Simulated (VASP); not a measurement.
# HfMg3 (Pmm2) in VASP: notebook

One crystal, HfMg3, is run at these levels: RPBE+D4, vdW-DF-cx; tasks: relaxation of the atoms, single point.

Program: VASP 6.6.1. These are calculated values, not measurements. Logs are shortened: lines on timing, memory, paths and dates and some standing lists are left out, and cuts for length are marked.

### Step 1. The crystal as given

It takes space group Pmm2 (No. 25, orthorhombic). The conventional cell has a = 3.026 Å, b = 5.089 Å, c = 5.794 Å, α = 90.00°, β = 90.00°, γ = 90.00°. Hf (site symmetry mm2) has 2 Hf at 3.03 Å and 10 Mg at 3.12 to 3.28 Å as nearest neighbours. Mg (site symmetry mm2) has 10 Mg at 3.03 to 3.35 Å and 2 Hf at 3.12 Å as nearest neighbours. Mg (site symmetry mm2) has 8 Mg at 3.03 to 3.35 Å and 4 Hf at 3.13 Å as nearest neighbours. Around Mg (site symmetry mm2) lie 8 Mg at 3.03 to 3.17 Å and 4 Hf at 3.26 to 3.28 Å.

The cell comes from a database or a generator and needn't be the stable form of this composition.

### Step 2. Relaxation of the atoms, RPBE+D4 (cell strained at random at fixed volume)

INCAR reads:

```
ALGO = Fast
EDIFF = 1E-6
EDIFFG = -0.005
ENCUT = 520
GGA = RP
IBRION = 2
ISIF = 2
ISMEAR = 0
IVDW = 13
LASPH = T
LCHARG = F
LREAL = F
LWAVE = F
NELM = 100
NSW = 40
PREC = Accurate
SIGMA = 0.05
```

KPOINTS reads:

```
k-points
0
Gamma
  9 5 5
```

POSCAR reads:

```
HfMg3
1.0
    3.0571990000      0.0468410000     -0.0260170000
    0.0787860000      5.0448430000      0.0162850000
   -0.0498170000      0.0185380000      5.7863090000
Hf Mg
1 3
Selective dynamics
Direct
    0.5000000000      0.0000000000      0.1598820000  F F F
    0.5000000000      0.5000000000      0.8491830000  T T T
    0.0000000000      0.5000000000      0.3328500000  T T T
    0.0000000000      0.0000000000      0.6580850000  T T T
```

Potentials or basis: VASP PAW PBE potentials, release 64 (Hf_pv, Mg).

Command:

```
$ cat potpaw_PBE.64/Hf_pv/POTCAR potpaw_PBE.64/Mg/POTCAR > POTCAR
$ mpirun -np 1 vasp_std > vasp.out
```

OUTCAR:

```text
EDIFF = 1E-6
   EDIFFG = -0.005
   ENCUT = 520
   GGA = RP
   IBRION = 2
   ISIF = 2
   ISMEAR = 0
   IVDW = 13
   LASPH = T
   LREAL = F
   NELM = 100
   NSW = 40
   PREC = Accurate

 ion  position               nearest neighbor table
   1  0.500  0.000  0.160-   3 3.06   2 3.09   3 3.09   2 3.11   3 3.15   3 3.16   4 3.24   4 3.26
                             4 3.29   4 3.30
   2  0.500  0.500  0.849-   1 3.09   4 3.10   1 3.11   4 3.13   3 3.17   4 3.18   4 3.19   3 3.21
                             3 3.33   3 3.38
   3  0.000  0.500  0.333-   1 3.06   1 3.09   4 3.14   1 3.15   1 3.16   4 3.16   2 3.17   2 3.21
                             2 3.33   2 3.38
   4  0.000  0.000  0.658-   2 3.10   2 3.13   3 3.14   3 3.16   2 3.18   2 3.19   1 3.24   1 3.26
                             1 3.29   1 3.30

  LATTYP: Found a triclinic cell.
 ALAT       =     8.4905501690
 B/A-ratio  =     0.3601260748
 C/A-ratio  =     1.4903874136
 COS(alpha) =     0.0032875418
 COS(beta)  =     0.6273815655
 COS(gamma) =     0.7318838740

  Lattice vectors:

 A1 = (   6.1642150000,   0.0751440000,  -5.8383430000)
 A2 = (   3.0571990000,   0.0468410000,  -0.0260170000)
 A3 = (   0.0208480000,  -5.0819190000, -11.5889030000)

Analysis of symmetry for initial positions (statically):
=====================================================================
 Subroutine PRICEL returns:
 Original cell was already a primitive cell.

 Routine SETGRP: Setting up the symmetry group for a
 triclinic supercell.

 Subroutine GETGRP returns: Found  1 space group operations
 (whereof  1 operations were pure point group operations)
 out of a pool of  2 trial point group operations.

The static configuration has the point symmetry C_1 .

Analysis of symmetry for dynamics (positions and initial velocities):
=====================================================================
 Subroutine PRICEL returns:
 Original cell was already a primitive cell.

 Routine SETGRP: Setting up the symmetry group for a
 triclinic supercell.

 Subroutine GETGRP returns: Found  1 space group operations
 (whereof  1 operations were pure point group operations)
 out of a pool of  2 trial point group operations.

The dynamic configuration has the point symmetry C_1 .

Analysis of constrained symmetry for selective dynamics:
=====================================================================
 Subroutine PRICEL returns:
 Original cell was already a primitive cell.

 Routine SETGRP: Setting up the symmetry group for a
 triclinic supercell.

 Subroutine GETGRP returns: Found  1 space group operations
 (whereof  1 operations were pure point group operations)
 out of a pool of  2 trial point group operations.

The constrained configuration has the point symmetry C_1 .

 Subroutine INISYM returns: Found  1 space group operations
 (whereof  1 operations are pure point group operations),
 and found     1 'primitive' translations

----------------------------------------------------------------------------------------

                                     Primitive cell

  volume of cell :      89.2139

  direct lattice vectors                    reciprocal lattice vectors
     3.057199000  0.046841000 -0.026017000     0.327199341 -0.005119063  0.002833410
     0.078786000  5.044843000  0.016285000    -0.003043460  0.198271889 -0.000661420
    -0.049817000  0.018538000  5.786309000     0.001479753 -0.000581034  0.172836343

  length of vectors
     3.057668505  5.045484449  5.786553139     0.327251649  0.198296350  0.172843654

  position of ions in fractional coordinates (direct lattice)
     0.500000000  0.000000000  0.159882000
     0.500000000  0.500000000  0.849183000
     0.000000000  0.500000000  0.332850000
     0.000000000  0.000000000  0.658085000

  ion indices of the primitive-cell ions
   primitive index   ion index
                 1           1
                 2           2
                 3           3
                 4           4

----------------------------------------------------------------------------------------

 KPOINTS: k-points

Automatic generation of k-mesh.
 Grid dimensions read from file:
 generate k-points for:    9    5    5

 Generating k-lattice:

  Cartesian coordinates                     Fractional coordinates (reciprocal lattice)
     0.036355482 -0.000568785  0.000314823     0.111111111  0.000000000  0.000000000
    -0.000608692  0.039654378 -0.000132284     0.000000000  0.200000000  0.000000000
     0.000295951 -0.000116207  0.034567269    -0.000000000  0.000000000  0.200000000

  Length of vectors
     0.036361294  0.039659270  0.034568731

  Shift w.r.t. Gamma in fractional coordinates (k-lattice)
     0.000000000  0.000000000  0.000000000

 Subroutine IBZKPT returns following result:
 ===========================================

 Found    113 irreducible k-points:

 Following reciprocal coordinates:
            Coordinates               Weight
  0.000000  0.000000  0.000000      1.000000
  0.111111 -0.000000  0.000000      2.000000
  0.222222 -0.000000 -0.000000      2.000000
  0.333333 -0.000000 -0.000000      2.000000
  0.444444 -0.000000 -0.000000      2.000000
 -0.000000  0.200000  0.000000      2.000000
[... 16 lines left out ...]
 -0.111111  0.400000 -0.000000      2.000000
  0.000000 -0.000000  0.200000      2.000000
 [... further k-points ...]
   k-points           NKPTS =    113   k-points in BZ     NKDIM =    113   number of bands    NBANDS=     12
   number of dos      NEDOS =    301   number of ions     NIONS =      4
   total plane-waves  NPLWV =  46080
   dimension x,y,z NGX =    24 NGY =   40 NGZ =   48
   dimension x,y,z NGXF=    48 NGYF=   80 NGZF=   96
   ions per type =               1   3
   NGX,Y,Z   is equivalent  to a cutoff of  13.05, 13.18, 13.79 a.u.
   NGXF,Y,Z  is equivalent  to a cutoff of  26.10, 26.36, 27.58 a.u.
 SYSTEM =  unknown system
   PREC   = accura    normal or accurate (medium, high low for compatibility)
   ISTART =      0    job   : 0-new  1-cont  2-samecut
   ICHARG =      2    charge: 1-file 2-atom 10-const
   ISPIN  =      1    spin polarized calculation?
   LNONCOLLINEAR =      F non collinear calculations
   LSORBIT =      F    spin-orbit coupling
   LASPH  =      T    aspherical Exc in radial PAW
   ENCUT  =  520.0 eV  38.22 Ry    6.18 a.u.   5.69  9.38 10.76*2*pi/ulx,y,z
   NELM   =    100;   NELMIN=  2; NELMDL= -5     # of ELM steps
   EDIFF  = 0.1E-05   stopping-criterion for ELM
   LREAL  =      F    real-space projection
   EDIFFG = -.5E-02   stopping-criterion for IOM
   NSW    =     40    number of steps for IOM
   IBRION =      2    ionic relax: 0-MD 1-quasi-New 2-CG
   NFREE  =      1    steps in history (QN), initial steepest desc. (CG)
   ISIF   =      2    stress and relaxation
   ISYM   =      2    0-nonsym 1-usesym 2-fastsym
   POTIM  = 0.5000    time-step for ionic-motion
   TEBEG  =    0.0;   TEEND  =   0.0 temperature during run
   PSTRESS=    0.0 pullay stress
   NELECT =      16.0000    total number of electrons
   NUPDOWN=      -1.0000    fix difference up-down
   EMIN   =  10.00;   EMAX   =-10.00  energy-range for DOS
   EFERMI =   0.00;   METHOD = LEGACY
   ISMEAR =     0;   SIGMA  =   0.05  broadening in eV -4-tet -1-fermi 0-gaus
   EFERMI_NEDOS =   21; number of points for ismear=-14 and -15
   IALGO  =     68    algorithm
   IMIX   =      4    mixing-type and parameters
     AMIX     =   0.40;   BMIX     =  1.00
     AMIX_MAG =   1.60;   BMIX_MAG =  1.00
  volume/ion in A,a.u.               =      22.30       150.51
  Fermi-wavevector in a.u.,A,eV,Ry     =   0.923218  1.744628 11.596662  0.852331
  Thomas-Fermi vector in A             =   2.048830
   LORBIT       =      0    0 simple, 1 ext, 2 COOP (PROOUT), +10 PAW based schemes
   GGA     = RP    functional components
   LHFCALC =     F    Hartree Fock is set to
   AEXX    =    0.0000 exact exchange contribution
   IVDW    =    13    specifies the selected vdW correction
   LEPSILON=     F    determine dielectric tensor
   LRPA    =     F    only Hartree local field effects (RPA)
 conjugate gradient relaxation of ions
 non-spin polarized calculation
 RMM-DIIS sequential band-by-band and
 Gauss-broadening in eV      SIGMA  =   0.05
  energy-cutoff  :      520.00
  volume of cell :       89.21
 maximum number of plane-waves:      2427
   NGX = 11   NGY = 19   NGZ = 21

--------------------------------------- Ionic step        1  -------------------------------------------

 number of electron      16.0000000 magnetization

 Free energy of the ion-electron system (eV)
  ---------------------------------------------------
  ext. energy  EPLUGINS =         0.00000000
  ---------------------------------------------------
  free energy    TOTEN  =       -12.82014663 eV

  energy without entropy =      -12.81405406  energy(sigma->0) =      -12.81710035

------------------------ aborting loop because EDIFF is reached ----------------------------------------

  DFT-D4 for vdW energy calculation

  Edisp (eV):   -0.76046

  FORCE on cell =-STRESS in cart. coord.  units (eV):
  Direction    XX          YY          ZZ          XY          YZ          ZX
  --------------------------------------------------------------------------------------
  -------------------------------------------------------------------------------------
  Total      -0.11813     0.63138     0.22397    -0.36692    -0.06999     0.22650
  in kB      -2.12154    11.33883     4.02228    -6.58947    -1.25697     4.06763
  external pressure =        4.41 kB  Pullay stress =        0.00 kB
[... 103 lines left out ...]
  FREE ENERGIE OF THE ION-ELECTRON SYSTEM (eV)
  ---------------------------------------------------
  free  energy   TOTEN  =       -13.5854918812 eV

  energy  without entropy=      -13.5792421486  energy(sigma->0) =      -13.58236701

[... ionic steps 4 to 15 ...]

--------------------------------------- Ionic step       16  -------------------------------------------

 number of electron      16.0000000 magnetization

------------------------ aborting loop because EDIFF is reached ----------------------------------------

  DFT-D4 for vdW energy calculation

  Edisp (eV):   -0.76075
[... 73 lines left out ...]
  energy  without entropy=      -13.5877261527  energy(sigma->0) =      -13.59084429

--------------------------------------- Ionic step       18  -------------------------------------------

 number of electron      16.0000000 magnetization

 Free energy of the ion-electron system (eV)
  ---------------------------------------------------
  ext. energy  EPLUGINS =         0.00000000
  ---------------------------------------------------
  free energy    TOTEN  =       -12.83326920 eV

  energy without entropy =      -12.82703084  energy(sigma->0) =      -12.83015002

 E-fermi :   3.2465     XC(G=0):  -9.1914

 val. band max:        3.2456872696   @ k =   0.1111  -0.2000   0.2000
 cond. band min:       3.2498003167   @ k =   0.4444   0.4000   0.4000
 fundamental gap:      0.0041130471
 Fermi energy:         3.2464998487

 k-point     1 :       0.0000    0.0000    0.0000
  band No.  band energies     occupation
      1     -27.8204      2.00000
      2     -27.7295      2.00000
      3     -27.2701      2.00000
      4      -3.7200      2.00000
      5       0.1669      2.00000
      6       1.1862      2.00000
      7       1.3880      2.00000
      8       2.2337      2.00000
      9       3.0002      2.00000
     10       3.5891      0.00000
     11       6.6518      0.00000
     12       7.0045      0.00000
[... 331 lines left out ...]
 k-point    24 :       0.0000   -0.0000    0.2000
  band No.  band energies     occupation
      1     -27.8204      2.00000
      2     -27.7297      2.00000
      3     -27.2701      2.00000
      4      -3.5231      2.00000
      5      -0.7919      2.00000
      6       1.3397      2.00000
      7       2.0435      2.00000
      8       2.1592      2.00000
      9       3.2734      0.44654
     10       3.8195      0.00000
     11       6.1568      0.00000
     12       6.5672      0.00000

 [... further k-points ...]

------------------------ aborting loop because EDIFF is reached ----------------------------------------

  DFT-D4 for vdW energy calculation

  Edisp (eV):   -0.76074

  FORCE on cell =-STRESS in cart. coord.  units (eV):
  Direction    XX          YY          ZZ          XY          YZ          ZX
  --------------------------------------------------------------------------------------
  -------------------------------------------------------------------------------------
  Total      -0.53136     0.41451     0.53813    -0.31786     0.05908    -0.71884
  in kB      -9.54255     7.44405     9.66416    -5.70839     1.06094   -12.90953
  external pressure =        2.52 kB  Pullay stress =        0.00 kB
[... 19 lines left out ...]
  FREE ENERGIE OF THE ION-ELECTRON SYSTEM (eV)
  ---------------------------------------------------
  free  energy   TOTEN  =       -13.5940060773 eV

  energy  without entropy=      -13.5877677172  energy(sigma->0) =      -13.59088690

 reached required accuracy - stopping structural energy minimisation
```

Wall time 13 min (1 thread of Intel Xeon Platinum 8259CL at 2.50GHz (Skylake/Cascade Lake), shared host); peak memory 0.32 GiB.

Results:

```yaml
Free_energy: -13.5940 eV
Energy_gained_by_relaxing: 3.3 meV/atom
Ionic_steps: 18
Pressure_after_relaxing: 0.3 GPa
Band_gap_on_the_k_mesh: none (metal or under the smearing width)
Dispersion_energy_per_atom: -0.190 eV
```

The path:
```tsv
step	energy change (eV)	largest force (eV/Å)	pressure (GPa)
1	0.0000	0.1694	0.44
2	-0.0018	0.1402	0.41
3	-0.0049	0.0922	0.33
4	-0.0053	0.0984	0.29
5	-0.0057	0.0912	0.29
6	-0.0068	0.0721	0.28
7	-0.0076	0.0618	0.28
8	-0.0082	0.0577	0.28
9	-0.0086	0.0656	0.28
10	-0.0091	0.0661	0.27
11	-0.0103	0.0666	0.26
12	-0.0117	0.0655	0.24
13	-0.0119	0.0636	0.22
14	-0.0127	0.0443	0.23
15	-0.0132	0.0289	0.25
16	-0.0133	0.0149	0.25
17	-0.0134	0.0124	0.26
18	-0.0134	0.0074	0.25
```

Final structure:
```
Hf Mg
1.0
     3.05720    0.04684   -0.02602
     0.07879    5.04484    0.01629
    -0.04982    0.01854    5.78631
Hf Mg
1 3
Direct
  0.50000 0.00000 0.15988
  0.60117 0.49944 0.85702
  0.02999 0.49959 0.34759
  0.03722 0.99788 0.65613
```

Levels at points of the mesh, in eV from the Fermi level:
```tsv
k point	band 5	band 6	band 7	band 8	band 9	band 10	band 11	band 12
(0.00, 0.00, 0.00)	-3.08	-2.06	-1.86	-1.01	-0.25	0.34	3.41	3.76
```

Caveat: the PAW data sets were made with another functional, which shifts forces and pressure a little; pairwise dispersion overbinds metals, which lowers pressure and volume. Spin-orbit coupling is left out, which matters for the levels of Hf.

### Step 3. Single point, vdW-DF-cx

INCAR reads:

```
PREC     = Accurate       # precision mode
ENCUT    = 500            # plane-wave cutoff, eV
EDIFF    = 1E-8           # SCF threshold, eV
ISMEAR   = -1             # smearing method
SIGMA    = 0.05           # smearing width, eV
LREAL    = F              # projectors in reciprocal space
LASPH    = T              # aspherical terms in the spheres
NELM     = 80             # most SCF steps
ALGO     = Normal         # electronic algorithm
ISIF     = 2              # what is computed and relaxed
LWAVE    = F              # write WAVECAR
LCHARG   = T              # write CHGCAR
GGA      = CX             # functional
LUSE_VDW = T            
AGGAC    = 0.0          
LELF     = T              # ELF
LVHAR    = T
```

HfMg3.cif reads:

```cif
data_HfMg3
_cell_length_a 3.02573400
_cell_length_b 5.08932300
_cell_length_c 5.79350800
_cell_angle_alpha 90.00000000
_cell_angle_beta 90.00000000
_cell_angle_gamma 90.00000000
_space_group_name_H-M_alt 'Pmm2'
_space_group_name_Hall 'P 2 -2'
_space_group_IT_number 25
loop_
_space_group_symop_operation_xyz
'x,y,z'
'-x,-y,z'
'-x,y,z'
'x,-y,z'
loop_
_atom_site_label
_atom_site_type_symbol
_atom_site_symmetry_multiplicity
_atom_site_Wyckoff_symbol
_atom_site_fract_x
_atom_site_fract_y
_atom_site_fract_z
_atom_site_occupancy
Hf1 Hf 1 c 0.5000000000 0.0000000000 0.1598820000 1
Mg1 Mg 1 d 0.5000000000 0.5000000000 0.8491830000 1
Mg2 Mg 1 b 0.0000000000 0.5000000000 0.3328500000 1
Mg3 Mg 1 a 0.0000000000 0.0000000000 0.6580850000 1
```

KPOINTS reads:

```
regular mesh
0
Gamma
  2 1 1
```

POSCAR reads:

```
Hf Mg
 1.0000000000000000
     3.0257339999999999    0.0000000000000000    0.0000000000000000
     0.0000000000000000    5.0893230000000003    0.0000000000000000
     0.0000000000000000    0.0000000000000000    5.7935080000000001
 Hf  Mg 
   1   3
Cartesian
  1.5128669999999997  0.0000000000000000  0.9262776460560002
  1.5128669999999997  2.5446614999999997  4.9197485039640005
  0.0000000000000000  2.5446614999999997  1.9283691377999999
  0.0000000000000000  0.0000000000000000  3.8126207121800002
```

Potentials or basis: VASP PAW PBE potentials, release 64 (Hf, Mg).

Command:

```
$ ase convert -i cif -o vasp HfMg3.cif POSCAR
$ cat potpaw_PBE.64/Hf/POTCAR potpaw_PBE.64/Mg/POTCAR > POTCAR
$ mpirun -np 1 vasp_std > vasp.out
```

Wall time 60 s (1 thread of Intel Xeon Platinum 8259CL at 2.50GHz (Skylake/Cascade Lake), shared host); peak memory 0.42 GiB.

These settings aren't checked as converged (typed here: k = 2 × 1 × 1; EDIFF = 1e-08): the numbers below hold their error.

Results:

* Free energy: -8.3193 eV
* Pressure: -3.6 GPa
* Largest force: 0.622 eV/Å
* Band gap on the k mesh: 0.25 eV, indirect (least direct gap 0.88 eV)

Caveat: the k mesh is coarse (spacing up to 1.23 Å⁻¹), so the values aren't converged; the PAW data sets were made with another functional, which shifts forces and pressure a little; spin-orbit coupling is left out, which moves the levels of the heavy elements; an odd mesh through Γ misses points on the zone boundary, where band edges often lie.
